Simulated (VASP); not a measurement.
# Ge2W (I4/mmm) in VASP: single point with r2SCAN

Aim: the single point of Ge2W with r2SCAN.

Program: VASP 6.6.1. These are calculated values, not measurements. Logs are shortened: lines on timing, memory, paths and dates and some standing lists are left out, and cuts for length are marked.

## Step 1: The cell of the first run

It takes space group I4/mmm (No. 139, tetragonal). The conventional cell has a = 3.276 Å, b = 3.276 Å, c = 8.801 Å, α = 90.00°, β = 90.00°, γ = 90.00°. Within 3.6 Å of W (site symmetry 4/mmm) lie 10 Ge at 2.74 to 2.93 Å and 4 W at 3.28 Å. Ge (site symmetry 4mm) has 9 Ge at 2.74 to 3.28 Å and 5 W at 2.74 to 2.93 Å within 3.6 Å.

## Step 2: Single point, r2SCAN

POSCAR reads:

```
Ge2W
1.0
   -1.6379085500      1.6379085500      4.4006458600
    1.6379085500     -1.6379085500      4.4006458600
    1.6379085500      1.6379085500     -4.4006458600
W Ge
1 2
Direct
    0.0000000000      0.0000000000      0.0000000000
    0.3330000000      0.3330000000      0.0000000000
    0.6670000000      0.6670000000      0.0000000000
```

INCAR.step1 reads:

```
SYSTEM = Ge2W
ALGO     = Normal         ! electronic algorithm
EDIFF    = 1E-4           ! SCF threshold, eV
ENCUT    = 520            ! plane-wave cutoff, eV
GGA      = PE             ! functional
ISMEAR   = -1             ! smearing method
LASPH    = .True.         ! aspherical terms in the spheres
LCHARG   = .False.        ! write CHGCAR
LREAL    = .False.        ! projectors in reciprocal space
LWAVE    = .True.         ! write WAVECAR
NBANDS   = 28             ! bands
NELM     = 100            ! most SCF steps
PREC     = Accurate       ! precision mode
SIGMA    = 0.0123         ! smearing width, eV
```

INCAR.step2 reads:

```
SYSTEM = Ge2W
ALGO     = Normal         ! electronic algorithm
EDIFF    = 1E-6           ! SCF threshold, eV
ENCUT    = 520            ! plane-wave cutoff, eV
ISIF     = 2              ! what is computed and relaxed
ISMEAR   = -1             ! smearing method
ISTART   = 1            
LASPH    = .True.         ! aspherical terms in the spheres
LCHARG   = .True.         ! write CHGCAR
LELF     = .True.         ! ELF
LMIXTAU  = .True.       
LREAL    = .False.        ! projectors in reciprocal space
LVHAR    = .True.       
LWAVE    = .False.        ! write WAVECAR
METAGGA  = R2SCAN         ! meta-GGA
NBANDS   = 28             ! bands
NELM     = 100            ! most SCF steps
PREC     = Accurate       ! precision mode
SIGMA    = 0.0123         ! smearing width, eV
```

KPOINTS reads:

```
k-points
0
Gamma
  11 11 11
  0 0 0
```

Potentials or basis: VASP PAW PBE potentials, release 64 (W_sv, Ge_d).

The run is started by

```
> cat potpaw_PBE.64/W_sv/POTCAR potpaw_PBE.64/Ge_d/POTCAR > POTCAR
> cp INCAR.step1 INCAR
> mpirun -np 1 vasp_std > vasp.out
> cp INCAR.step2 INCAR
> mpirun -np 1 vasp_std > vasp.out
```

OUTCAR:

```text
SYSTEM = Ge2W
   EDIFF = 1E-6
   ENCUT = 520
   ISIF = 2
   ISMEAR = -1
   ISTART = 1
   LASPH = .True.
   LREAL = .False.
   METAGGA = R2SCAN
   NELM = 100
   PREC = Accurate

 ion  position               nearest neighbor table
   1  0.000  0.000  0.000-   3 2.74   2 2.74   3 2.74   2 2.74   3 2.74   2 2.74   2 2.74   3 2.74
                             2 2.93   3 2.93
   2  0.333  0.333  0.000-   3 2.74   3 2.74   3 2.74   3 2.74   1 2.74   1 2.74   1 2.74   1 2.74
                             1 2.93
   3  0.667  0.667  0.000-   2 2.74   2 2.74   2 2.74   2 2.74   1 2.74   1 2.74   1 2.74   1 2.74
                             1 2.93

  LATTYP: Found a body centered tetragonal cell.
 ALAT       =     3.2758171000
 C/A-ratio  =     2.6867469860

  Lattice vectors:

 A1 = (  -1.6379085500,   1.6379085500,   4.4006458600)
 A2 = (   1.6379085500,  -1.6379085500,   4.4006458600)
 A3 = (   1.6379085500,   1.6379085500,  -4.4006458600)

Analysis of symmetry for initial positions (statically):
=====================================================================
 Subroutine PRICEL returns:
 Original cell was already a primitive cell.

 Routine SETGRP: Setting up the symmetry group for a
 body centered tetragonal supercell.

 Subroutine GETGRP returns: Found 16 space group operations
 (whereof 16 operations were pure point group operations)
 out of a pool of 16 trial point group operations.

The static configuration has the point symmetry D_4h.

Analysis of symmetry for dynamics (positions and initial velocities):
=====================================================================
 Subroutine PRICEL returns:
 Original cell was already a primitive cell.

 Routine SETGRP: Setting up the symmetry group for a
 body centered tetragonal supercell.

 Subroutine GETGRP returns: Found 16 space group operations
 (whereof 16 operations were pure point group operations)
 out of a pool of 16 trial point group operations.

The dynamic configuration has the point symmetry D_4h.

 Subroutine INISYM returns: Found 16 space group operations
 (whereof 16 operations are pure point group operations),
 and found     1 'primitive' translations

----------------------------------------------------------------------------------------

                                     Primitive cell

  volume of cell :      47.2232

  direct lattice vectors                    reciprocal lattice vectors
    -1.637908550  1.637908550  4.400645860     0.000000000  0.305267348  0.113619686
     1.637908550 -1.637908550  4.400645860     0.305267348  0.000000000  0.113619686
     1.637908550  1.637908550 -4.400645860     0.305267348  0.305267348  0.000000000
[... 82 lines left out ...]
   LSORBIT =      F    spin-orbit coupling
   LASPH  =      T    aspherical Exc in radial PAW
   ENCUT  =  520.0 eV  38.22 Ry    6.18 a.u.   9.25  9.25  9.25*2*pi/ulx,y,z
   NELM   =    100;   NELMIN=  2; NELMDL=  0     # of ELM steps
   EDIFF  = 0.1E-05   stopping-criterion for ELM
   LREAL  =      F    real-space projection
   EDIFFG = 0.1E-04   stopping-criterion for IOM
   NSW    =      0    number of steps for IOM
   IBRION =     -1    ionic relax: 0-MD 1-quasi-New 2-CG
   NFREE  =      0    steps in history (QN), initial steepest desc. (CG)
   ISIF   =      2    stress and relaxation
   ISYM   =      2    0-nonsym 1-usesym 2-fastsym
   POTIM  = 0.5000    time-step for ionic-motion
   TEBEG  =    0.0;   TEEND  =   0.0 temperature during run
   PSTRESS=    0.0 pullay stress
   NELECT =      42.0000    total number of electrons
   NUPDOWN=      -1.0000    fix difference up-down
   EMIN   =  10.00;   EMAX   =-10.00  energy-range for DOS
   EFERMI =   0.00;   METHOD = LEGACY
   ISMEAR =    -1;   SIGMA  =   0.01  broadening in eV -4-tet -1-fermi 0-gaus
   EFERMI_NEDOS =   21; number of points for ismear=-14 and -15
   IALGO  =     38    algorithm
   IMIX   =      4    mixing-type and parameters
     AMIX     =   0.40;   BMIX     =  1.00
     AMIX_MAG =   1.60;   BMIX_MAG =  1.00
  volume/ion in A,a.u.               =      15.74       106.23
  Fermi-wavevector in a.u.,A,eV,Ry     =   1.574367  2.975123 33.723835  2.478632
  Thomas-Fermi vector in A             =   2.675512
   LORBIT       =      0    0 simple, 1 ext, 2 COOP (PROOUT), +10 PAW based schemes
   METAGGA = R2SCAN    functional components
   LHFCALC =     F    Hartree Fock is set to
   AEXX    =    0.0000 exact exchange contribution
   IVDW    =     0    specifies the selected vdW correction
   LEPSILON=     F    determine dielectric tensor
   LRPA    =     F    only Hartree local field effects (RPA)
 non-spin polarized calculation
  energy-cutoff  :      520.00
  volume of cell :       47.22
 maximum number of plane-waves:      1293
 NGX is ok and might be reduce to    40
   NGX = 19   NGY = 19   NGZ = 19

 number of electron      42.0000005 magnetization

 Free energy of the ion-electron system (eV)
  ---------------------------------------------------
  ext. energy  EPLUGINS =         0.00000000
  ---------------------------------------------------
  free energy    TOTEN  =       -78.43320490 eV

  energy without entropy =      -78.43265703  energy(sigma->0) =      -78.43293096

 E-fermi :   9.6436     XC(G=0): -14.0557

 val. band max:        9.6303786289   @ k =  -0.3636   0.3636   0.3636
 cond. band min:       9.6465362354   @ k =   0.4545   0.2727   0.0000
 fundamental gap:      0.0161576065
 Fermi energy:         9.6435797450

 k-point     1 :       0.0000    0.0000    0.0000
  band No.  band energies     occupation
      1     -66.4886      2.00000
      2     -30.1206      2.00000
      3     -29.9623      2.00000
      4     -29.9623      2.00000
      5     -15.9470      2.00000
      6     -15.9377      2.00000
[... 733 lines left out ...]
     27      17.2534      0.00000
     28      17.7697      0.00000

 [... further k-points ...]
[... 5 lines left out ...]
  --------------------------------------------------------------------------------------
  -------------------------------------------------------------------------------------
  Total       -0.1262288     -0.1262288     -6.6226572      0.0000000      0.0000000      0.0000000
  in kB       -4.2826567     -4.2826567   -224.6917602      0.0000000      0.0000000      0.0000000
  external PRESSURE =     -77.7523579 kB  Pullay stress =       0.0000000 kB

 VOLUME and BASIS-vectors are now :
 -----------------------------------------------------------------------------
  energy-cutoff  :      520.00
  volume of cell :       47.22
      direct lattice vectors                 reciprocal lattice vectors
    -1.637908550  1.637908550  4.400645860     0.000000000  0.305267348  0.113619686
     1.637908550 -1.637908550  4.400645860     0.305267348  0.000000000  0.113619686
     1.637908550  1.637908550 -4.400645860     0.305267348  0.305267348  0.000000000

 POSITION                                       TOTAL-FORCE (eV/Angst)
 -----------------------------------------------------------------------------------
      0.00000      0.00000      0.00000        -0.000000     -0.000000      0.000000
      0.00000      0.00000      2.93083         0.000000      0.000000      0.981440
      0.00000      0.00000      5.87046        -0.000000     -0.000000     -0.981440
 -----------------------------------------------------------------------------------
    total drift:                                0.000000     -0.000000      0.000000

  FREE ENERGIE OF THE ION-ELECTRON SYSTEM (eV)
  ---------------------------------------------------
  free  energy   TOTEN  =       -78.4332048959 eV

  energy  without entropy=      -78.4326570289  energy(sigma->0) =      -78.43293096
```

OUTCAR.step1:

```text
SYSTEM = Ge2W
   EDIFF = 1E-4
   ENCUT = 520
   GGA = PE
   ISMEAR = -1
   LASPH = .True.
   LREAL = .False.
   NELM = 100
[... 970 lines left out ...]
      0.00000      0.00000      0.00000        -0.000000     -0.000000     -0.000000
      0.00000      0.00000      2.93083         0.000000      0.000000      0.914172
      0.00000      0.00000      5.87046        -0.000000     -0.000000     -0.914172
 -----------------------------------------------------------------------------------
    total drift:                                0.000000     -0.000000      0.000000

  FREE ENERGIE OF THE ION-ELECTRON SYSTEM (eV)
  ---------------------------------------------------
  free  energy   TOTEN  =       -21.5496419480 eV

  energy  without entropy=      -21.5490023982  energy(sigma->0) =      -21.54932217
```

It took 17 min on 1 thread of AMD EPYC 7R13 (Zen 3), shared host; peak memory 0.33 GiB.

Results:

| Property | Result |
| --- | --- |
| Free energy | -78.4332 eV |
| Pressure | -7.8 GPa |
| Largest force | 0.981 eV/Å |
| Band gap on the k mesh | zero (band 21 reaches 10.70 eV, above the bottom of band 22 at 9.00 eV) |

Forces on the atoms (eV/Å):
```
W    0.000  0.000  0.000
Ge   0.000  0.000  0.981
Ge   0.000  0.000 -0.981
```

Stress tensor (GPa, compression positive):
```
 -0.43   0.00   0.00
  0.00  -0.43   0.00
  0.00   0.00 -22.47
```

Caveat: the PAW data sets were made with another functional, which shifts forces and pressure a little; spin-orbit coupling is left out, which moves the levels of the heavy elements.
